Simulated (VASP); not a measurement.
# LuNiC2: the relaxed cell at several levels, part 6 of 8

How close do the usual functionals, with and without dispersion, come to the cell of LuNiC2? The start is a computed cell from the Materials Project.

VASP 6.6.1, plane waves and PAW; the level of theory is named at each step.

Still holding for the runs below: The data set Lu_3 holds the 4f electrons frozen in the core, so no f bands or f moments appear. This run allows spin, but its moments start at zero, where symmetry between the spins tends to hold them, although Ni can carry a moment. Its electron count is odd, so without a moment it is a metal by construction. The k-mesh is coarse for a metal.

So far. Step 6 (The orders side by side): All patterns lost their moments. Runs that ended non-magnetic differ by up to 1.1 meV an atom among themselves, which is the error from the unlike meshes of the cells. The session goes on with moments started at or near zero. Step 7 (Relaxation with LDA): It ends with a largest force of 0.009 eV/Å and a pressure of -0.06 GPa. The conventional cell has a = 3.366, b = 4.430 and c = 5.825 Å.

## Step 8: Relaxation with PBEsol

This step: PBEsol, zero-moment start, 4f electrons in the core; plane waves and PAW (Lu_3, Ni, C) (VASP 6.6.1).

PBEsol restores the gradient expansion of exchange and is tuned for the cells of solids.

INCAR reads:

```
SYSTEM = LuNiC2
PREC = Accurate
ENCUT = 560
EDIFF = 1E-06
NELM = 100
ISMEAR = -1
SIGMA = 0.05
LREAL = .FALSE.
ALGO = Normal
GGA = PS
NBANDS = 21
ISPIN = 2
MAGMOM = -0 -0 0 0
LASPH = .TRUE.
LMAXMIX = 4
LORBIT = 11
LWAVE = .FALSE.
LCHARG = .FALSE.
KPAR = 8
IBRION = 2
NSW = 60
ISIF = 3
EDIFFG = -0.01
```

POSCAR reads:

```
LuNiC2
1.0
    3.4477031900      0.0000000000      0.0000000000
    0.0000000000      2.2283648400      2.9569991500
    0.0000000000     -2.2283648400      2.9569991500
Lu Ni C
1 1 2
Direct
    0.0000000000      0.9982328700      0.9982328700
    0.5000000000      0.3889052300      0.3889052300
    0.5000000000      0.8530720600      0.5447908500
    0.5000000000      0.5447908500      0.8530720600
```

KPOINTS reads:

```
Automatic mesh
0
Gamma
7 6 6
0 0 0
```

The projector-augmented-wave data sets are Lu_3, Ni and C (PBE family, release 64).

Started as:

```sh
> mpirun -np 8 vasp_std
```

Log:

```text
[banner, memory and clock lines left out]
running    8 mpi-ranks, on    1 nodes
 distrk:  each k-point on    1 cores,    8 groups
 distr:  one band on    1 cores,    1 groups

 POSCAR found type information on POSCAR LuNiC
 POSCAR found :  3 types and       4 ions
 [... a notice as in an earlier step ...]

 [... a notice as in an earlier step ...]

 LDA part: xc-table for (Slater+PW92), standard interpolation
 POSCAR, INCAR and KPOINTS ok, starting setup
 FFT: planning ... GRIDC
 FFT: planning ... GRID_SOFT
 FFT: planning ... GRID
 WAVECAR not read
 entering main loop
       N       E                     dE             d eps       ncg     rms          rms(c)
DAV:   1     0.134902035879E+03    0.13490E+03   -0.12650E+04  6469   0.160E+03
DAV:   2    -0.258038508650E+02   -0.16071E+03   -0.15290E+03  7040   0.542E+02
DAV:   3    -0.376027645972E+02   -0.11799E+02   -0.11544E+02  7313   0.117E+02
DAV:   4    -0.378865951285E+02   -0.28383E+00   -0.28250E+00  6591   0.132E+01
DAV:   5    -0.378926410239E+02   -0.60459E-02   -0.60291E-02  6285   0.183E+00    0.366E+01
DAV:   6    -0.486503389251E+02   -0.10758E+02   -0.28759E+02  7134   0.193E+02    0.468E+01
DAV:   7    -0.327279762161E+02    0.15922E+02   -0.31338E+01  6040   0.106E+02    0.142E+01
DAV:   8    -0.321329738028E+02    0.59500E+00   -0.13178E+01  7664   0.561E+01    0.123E+01
DAV:   9    -0.320181822386E+02    0.11479E+00   -0.37476E+00  7050   0.232E+01    0.369E+00
DAV:  10    -0.319846115696E+02    0.33571E-01   -0.17988E-01  8664   0.507E+00    0.164E+00
DAV:  11    -0.319712075431E+02    0.13404E-01   -0.56252E-02  6742   0.327E+00    0.573E-01
DAV:  12    -0.319713413123E+02   -0.13377E-03   -0.46533E-03  6190   0.465E-01    0.102E-01
DAV:  13    -0.319713219305E+02    0.19382E-04   -0.15293E-04  7912   0.130E-01    0.712E-02
DAV:  14    -0.319713075381E+02    0.14392E-04   -0.44644E-05  7539   0.827E-02    0.246E-02
DAV:  15    -0.319713053503E+02    0.21877E-05   -0.55648E-06  4446   0.299E-02    0.609E-03
DAV:  16    -0.319713053665E+02   -0.16139E-07   -0.27842E-06  4306   0.149E-02
   1 F= -.31971305E+02 E0= -.31967832E+02  d E =-.319713E+02  mag=    -0.0000
 curvature:   0.00 expect dE= 0.000E+00 dE for cont linesearch  0.000E+00
 trial: gam= 0.00000 g(F)=  0.403E-02 g(S)=  0.281E-01 ort = 0.000E+00 (trialstep = 0.100E+01)
 search vector abs. value=  0.321E-01
 bond charge predicted
       N       E                     dE             d eps       ncg     rms          rms(c)
DAV:   1    -0.323069706575E+02   -0.33567E+00   -0.54569E+00  6560   0.364E+01    0.634E+00
DAV:   2    -0.330964696487E+02   -0.78950E+00   -0.15594E+01  6960   0.523E+01    0.942E+00
DAV:   3    -0.319789759905E+02    0.11175E+01   -0.49609E+00  6544   0.417E+01    0.874E-01
DAV:   4    -0.319840807410E+02   -0.51048E-02   -0.23127E-01  8048   0.408E+00    0.934E-01
DAV:   5    -0.319769941567E+02    0.70866E-02   -0.34928E-02  7456   0.257E+00    0.324E-01
DAV:   6    -0.319768545546E+02    0.13960E-03   -0.17209E-03  8072   0.534E-01    0.207E-01
DAV:   7    -0.319768523330E+02    0.22216E-05   -0.26054E-04  7512   0.138E-01    0.407E-02
DAV:   8    -0.319768410567E+02    0.11276E-04   -0.47285E-05  8368   0.614E-02    0.139E-02
DAV:   9    -0.319768411793E+02   -0.12255E-06   -0.79221E-06  6900   0.231E-02
   2 F= -.31976841E+02 E0= -.31973558E+02  d E =-.553581E-02  mag=    -0.0000
[...]
3 F= -.31981247E+02 E0= -.31977895E+02  d E =-.994113E-02  mag=    -0.0000
[...]
4 F= -.31982235E+02 E0= -.31978862E+02  d E =-.988450E-03  mag=     0.0000
[...]
5 F= -.31982569E+02 E0= -.31979207E+02  d E =-.132225E-02  mag=    -0.0000
[...]
6 F= -.31982785E+02 E0= -.31979340E+02  d E =-.215886E-03  mag=    -0.0000
[...]
7 F= -.31983191E+02 E0= -.31979787E+02  d E =-.622515E-03  mag=     0.0000
 curvature:  -0.35 expect dE=-0.509E-04 dE for cont linesearch -0.966E-08
 trial: gam= 0.05399 g(F)=  0.114E-03 g(S)=  0.311E-04 ort = 0.131E-04 (trialstep = 0.619E+00)
 search vector abs. value=  0.164E-03
 bond charge predicted
       N       E                     dE             d eps       ncg     rms          rms(c)
DAV:   1    -0.319832759769E+02   -0.84780E-04   -0.97177E-03  6752   0.718E-01    0.805E-02
DAV:   2    -0.319833765898E+02   -0.10061E-03   -0.19874E-03  7480   0.597E-01    0.109E-01
DAV:   3    -0.319832413528E+02    0.13524E-03   -0.10073E-03  6948   0.446E-01    0.256E-02
DAV:   4    -0.319832358237E+02    0.55291E-05   -0.29831E-05  7720   0.505E-02    0.801E-03
DAV:   5    -0.319832351392E+02    0.68451E-06   -0.16884E-06  2358   0.194E-02
   8 F= -.31983235E+02 E0= -.31979834E+02  d E =-.438702E-04  mag=     0.0000
 trial-energy change:   -0.000044  1 .order   -0.000045   -0.000090   -0.000000
 step:   0.6200(harm=  0.6200)  dis= 0.00057  next Energy=   -31.983236 (dE=-0.451E-04)
 reached required accuracy - stopping structural energy minimisation
```

The job ended after 61 s (8 MPI ranks of AMD EPYC 9R45, shared host; peak memory 2.1 GiB; 7.5 min of CPU time).

Parts of OUTCAR (step 8):

```text
   NELECT =      27.0000    total number of electrons

 E-fermi :   7.0074

 spin component 1
 k-point     1 :       0.0000    0.0000    0.0000
  band No.  band energies     occupation
    ...
      9       3.2081      1.00000
     10       4.1841      1.00000
     11       4.5444      1.00000
     12       4.6214      1.00000
     13       5.5876      1.00000
     14       7.3131      0.00221
     15       7.5262      0.00003
     16       9.1613      0.00000
     17      11.1194      0.00000
     18      11.3352      0.00000
    ...

 k-point     2 :       0.1429    0.0000    0.0000
  band No.  band energies     occupation
    ...
      9       3.9491      1.00000
     10       4.0973      1.00000
     11       4.4432      1.00000
     12       4.4677      1.00000
     13       5.7157      1.00000
     14       7.1132      0.10766
     15       8.0108      0.00000
     16       8.4978      0.00000
     17      10.2352      0.00000
     18      12.0846      0.00000
    ...

  Total        0.0210804      0.0200537      0.0227671      0.0000000      0.0000000      0.0000000
  in kB        0.7591506      0.7221752      0.8198937      0.0000000      0.0000000      0.0000000
  external PRESSURE =       0.7670732 kB  Pullay stress =       0.0000000 kB

 POSITION                                       TOTAL-FORCE (eV/Angst)
 -----------------------------------------------------------------------------------
      0.00000      0.00000      5.86043         0.000000      0.000000      0.004512
      1.69961      0.00000      2.27918         0.000000      0.000000     -0.003357
      1.69961      0.68898      4.10513         0.000000     -0.004279     -0.000578
      1.69961     -0.68898      4.10513         0.000000      0.004279     -0.000578
 -----------------------------------------------------------------------------------
    total drift:                                0.000000      0.000000      0.000643

  FREE ENERGIE OF THE ION-ELECTRON SYSTEM (eV)
  ---------------------------------------------------
  free  energy   TOTEN  =       -31.9832351392 eV

  energy  without entropy=      -31.9764325597  energy(sigma->0) =      -31.97983385

 magnetization (x)
# of ion       s       p       d       tot
------------------------------------------
    1       -0.000  -0.000  -0.000  -0.000
    2        0.000  -0.000   0.000   0.000
    3        0.000   0.000   0.000   0.000
    4        0.000   0.000   0.000   0.000
--------------------------------------------------
tot          0.000   0.000   0.000   0.000

[... 8 parts as in an earlier step ...]

[... 11 further parts left out ...]
```

CONTCAR:

```
LuNiC2
   1.00000000000000
     3.3992129970036360    0.0000000000000000    0.0000000000000000
     0.0000000000000000    2.2294323600109318    2.9353437378521190
     0.0000000000000000   -2.2294323600109318    2.9353437378521190
  Lu              Ni              C
     1     1     2
Direct
     0.0000000000000000    0.9982520687192099    0.9982520687192099
     0.5000000000000000    0.3882312136770056    0.3882312136770056
     0.5000000000000000    0.8537775478522595    0.5447401797515271
     0.5000000000000000    0.5447401797515271    0.8537775478522595
```

The PAW data sets were made with PBE, which is usual practice but a small mismatch for other functionals.

Step by step:

| step | energy less that of the first step (eV) | largest force (eV/Å) | pressure (GPa) | volume (Å³) |
| --- | --- | --- | --- | --- |
| 1 | 0.0000 | 0.1868 | -2.95 | 45.44 |
| 2 | -0.0055 | 0.3642 | 2.11 | 44.07 |
| 3 | -0.0099 | 0.1442 | -0.06 | 44.60 |
| 4 | -0.0109 | 0.2321 | 0.83 | 44.40 |
| 5 | -0.0113 | 0.1032 | 0.57 | 44.47 |
| 6 | -0.0115 | 0.0961 | -0.45 | 44.53 |
| 7 | -0.0119 | 0.0391 | -0.06 | 44.50 |
| 8 | -0.0119 | 0.0045 | 0.08 | 44.49 |

```csv
"conventional cell, symmetrised",before,after,change
a (Å),3.448,3.399,-1.4 %
b (Å),4.457,4.459,+0.0 %
c (Å),5.914,5.871,-0.7 %
volume (Å³/atom),11.36,11.12,-2.1 %
```

The relaxed structure:

```xyz
4
Lattice="3.3992 0.0000 0.0000 0.0000 2.2294 2.9353 0.0000 -2.2294 2.9353" Properties=species:S:1:pos:R:3 pbc="T T T"
Lu    0.0000    0.0000    5.8604
Ni    1.6996    0.0000    2.2792
C     1.6996    0.6890    4.1051
C     1.6996   -0.6890    4.1051
```

This step gave:

* free energy (TOTEN): -31.98 eV
* energy at zero smearing: -31.98 eV
* Fermi energy: 7.007 eV
* pressure: 0.07671 GPa
* SCF cycles over all ionic steps: 64

It ends at 11.12 Å³/atom, -2.1 % from the start, with 0.08 GPa left. The conventional cell has a = 3.399, b = 4.459 and c = 5.871 Å.

## Step 9: Relaxation with r2SCAN

This step: r2SCAN, zero-moment start, 4f electrons in the core; plane waves and PAW (Lu_3, Ni, C) (VASP 6.6.1).

r2SCAN adds the kinetic-energy density, costs more than a GGA and is run with LASPH.

INCAR, as its differences from that of step 8:

```diff
@@ -9,3 +9,4 @@
 ALGO = Normal
-GGA = PS
+METAGGA = R2SCAN
+LASPH = .TRUE.
 NBANDS = 21
@@ -13,3 +14,2 @@
 MAGMOM = -0 -0 0 0
-LASPH = .TRUE.
 LMAXMIX = 4
```

POSCAR is that of step 8.

KPOINTS is that of step 8.

Started as:

```sh
> mpirun -np 8 vasp_std
```

Log:

```text
[banner, memory and clock lines left out]
running    8 mpi-ranks, on    1 nodes
[...]
[... a notice as in an earlier step ...]

 [... a notice as in an earlier step ...]

 LDA part: xc-table for (None), standard interpolation
 POSCAR, INCAR and KPOINTS ok, starting setup
[...]
entering main loop
       N       E                     dE             d eps       ncg     rms          rms(c)
DAV:   1     0.958125200431E+02    0.95813E+02   -0.12941E+04  6173   0.167E+03
DAV:   2    -0.682774920291E+02   -0.16409E+03   -0.15644E+03  7025   0.541E+02
DAV:   3    -0.806328893255E+02   -0.12355E+02   -0.12094E+02  7183   0.127E+02
DAV:   4    -0.809412776636E+02   -0.30839E+00   -0.30671E+00  6605   0.142E+01
[...]
DAV:  15    -0.717429743444E+02    0.14133E-05   -0.12646E-05  5693   0.500E-02    0.168E-02
DAV:  16    -0.717429754910E+02   -0.11466E-05   -0.53168E-06  4282   0.289E-02    0.332E-03
DAV:  17    -0.717429750335E+02    0.45750E-06   -0.67624E-07  2479   0.150E-02
   1 F= -.71742975E+02 E0= -.71740079E+02  d E =-.717430E+02  mag=    -0.0000
[... from here on, the cycles between the ionic steps are left out ...]
   2 F= -.71743074E+02 E0= -.71740197E+02  d E =-.989364E-04  mag=     0.0000
   3 F= -.71743138E+02 E0= -.71740254E+02  d E =-.163278E-03  mag=    -0.0000
   4 F= -.71743137E+02 E0= -.71740254E+02  d E =-.162016E-03  mag=     0.0000
   5 F= -.71743107E+02 E0= -.71740235E+02  d E =0.305114E-04  mag=     0.0000
   6 F= -.71743199E+02 E0= -.71740322E+02  d E =-.618200E-04  mag=     0.0000
   7 F= -.71743199E+02 E0= -.71740320E+02  d E =-.623255E-04  mag=     0.0000
   8 F= -.71743192E+02 E0= -.71740313E+02  d E =-.547280E-04  mag=     0.0000
   9 F= -.71743198E+02 E0= -.71740319E+02  d E =-.608278E-04  mag=     0.0000
[...]
reached required accuracy - stopping structural energy minimisation
```

Wall time 3 min (8 MPI ranks); peak memory 2.1 GiB; 23 min of CPU time.

OUTCAR, selected parts (step 9):

```text
  Total       -0.0120850      0.0292155      0.0090576      0.0000000      0.0000000      0.0000000
  in kB       -0.4258408      1.0294756      0.3191639      0.0000000      0.0000000      0.0000000
  external PRESSURE =       0.3075996 kB  Pullay stress =       0.0000000 kB

 POSITION                                       TOTAL-FORCE (eV/Angst)
 -----------------------------------------------------------------------------------
      0.00000      0.00000      5.90690         0.000000      0.000000     -0.001768
      1.72158      0.00000      2.30131         0.000000      0.000000     -0.007027
      1.72158      0.68675      4.13645         0.000000     -0.006153      0.004398
      1.72158     -0.68675      4.13645         0.000000      0.006153      0.004398
 -----------------------------------------------------------------------------------
    total drift:                                0.000000      0.000000     -0.016846

  FREE ENERGIE OF THE ION-ELECTRON SYSTEM (eV)
  ---------------------------------------------------
  free  energy   TOTEN  =       -71.7431978774 eV

  energy  without entropy=      -71.7374405822  energy(sigma->0) =      -71.74031923

 magnetization (x)
# of ion       s       p       d       tot
------------------------------------------
    1       -0.000  -0.000   0.000   0.000
    2        0.000  -0.000   0.000   0.000
    3        0.000   0.000   0.000   0.000
    4        0.000   0.000   0.000   0.000
--------------------------------------------------
tot          0.000   0.000   0.000   0.000

[... 2 parts as in an earlier step ...]

[... 2 further parts left out ...]
[key lines of the parts left out:]
E-fermi :   7.0086
```

Relaxation path:

```csv
step,energy less that of the first step (eV),largest force (eV/Å),pressure (GPa),volume (Å³)
1,0.0000,0.0453,0.10,45.44
2,-0.0001,0.0818,-0.15,45.48
3,-0.0002,0.0301,-0.05,45.46
4,-0.0002,0.0360,-0.03,45.47
5,-0.0001,0.0776,-0.37,45.47
6,-0.0002,0.0183,-0.27,45.47
7,-0.0002,0.0122,0.01,45.47
8,-0.0002,0.0091,-0.16,45.47
9,-0.0002,0.0076,0.03,45.47
```

```
conventional cell, symmetrised  before  after  change
                         a (Å)   3.448  3.443  -0.1 %
                         b (Å)   4.457  4.463  +0.1 %
                         c (Å)   5.914  5.918  +0.1 %
              volume (Å³/atom)   11.36  11.37  +0.1 %
```

The relaxed structure:

```
Lu Ni C
1.0
     3.44316    0.00000    0.00000
     0.00000    2.23146    2.95890
     0.00000   -2.23146    2.95890
Lu Ni C
1 1 2
Direct
  0.00000 0.99816 0.99816
  0.50000 0.38888 0.38888
  0.50000 0.85286 0.54510
  0.50000 0.54510 0.85286
```

It ends at 11.37 Å³/atom, +0.1 % from the start, with 0.03 GPa left. The conventional cell has a = 3.443, b = 4.463 and c = 5.918 Å.

(Continued in part 7 of 8.)

[Lines on the potential files, build, host, timing and source positions are cut from VASP's logs without a mark.]

[Logs are printed without paths, hosts, clocks, repeated set-up lines and the standing remarks that a program may print on its own settings, such as how far it seeks lower states.]

[Hosts, paths, dates, database ids (printed as entryN), source tags and the programs' standing remarks are cut or masked in the printed files.]

[A measured line is paired with the nearest computed mode of its activity, which favours agreement.]

[In band tables of VASP the shares of atoms and orbitals are scaled to a sum of 1 inside the atoms' spheres.]
